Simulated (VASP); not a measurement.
The cell holds one Cu (fcc) (111) slab, with vacuum along c, ions free to move until forces fall under 0.03 eV/Å, no reconstruction beyond this cell, dipole correction on.

```
Cu
1.0
    2.53168     0.00000     0.00000
   -1.26584     2.19250     0.00000
    0.00000     0.00000    25.21233
Cu
5
Direct
  0.66667   0.33333   0.33749
  0.33333   0.66667   0.41856
  0.00000   0.00000   0.50000
  0.66667   0.33333   0.58144
  0.33333   0.66667   0.66251
```

Level of theory: r2SCAN meta-GGA, VASP's PBE PAW potentials (set 64) (plane waves; VASP 6.6.1). Run with 400 eV cut-off, 12×12×1 Γ-centred mesh, first-order Methfessel-Paxton smearing of 0.10 eV, potentials Cu.

```json
{
 "surface_energy": "about 1.6 J/m² (rough: from one five-layer slab, not converged with thickness)",
 "work_function": "4.73 eV",
 "band gap (on the k-mesh)": "none (metal, semimetal or under 0.01 eV)"
}
```

Measured: work function 4.90 eV (computed value off by -0.17 eV), as given by Abhirup Patra et al., Proceedings of the National Academy of Sciences (2017), arXiv:1702.08515.

The cell is a thin slab with vacuum, built from Cu (fcc): (111) face.
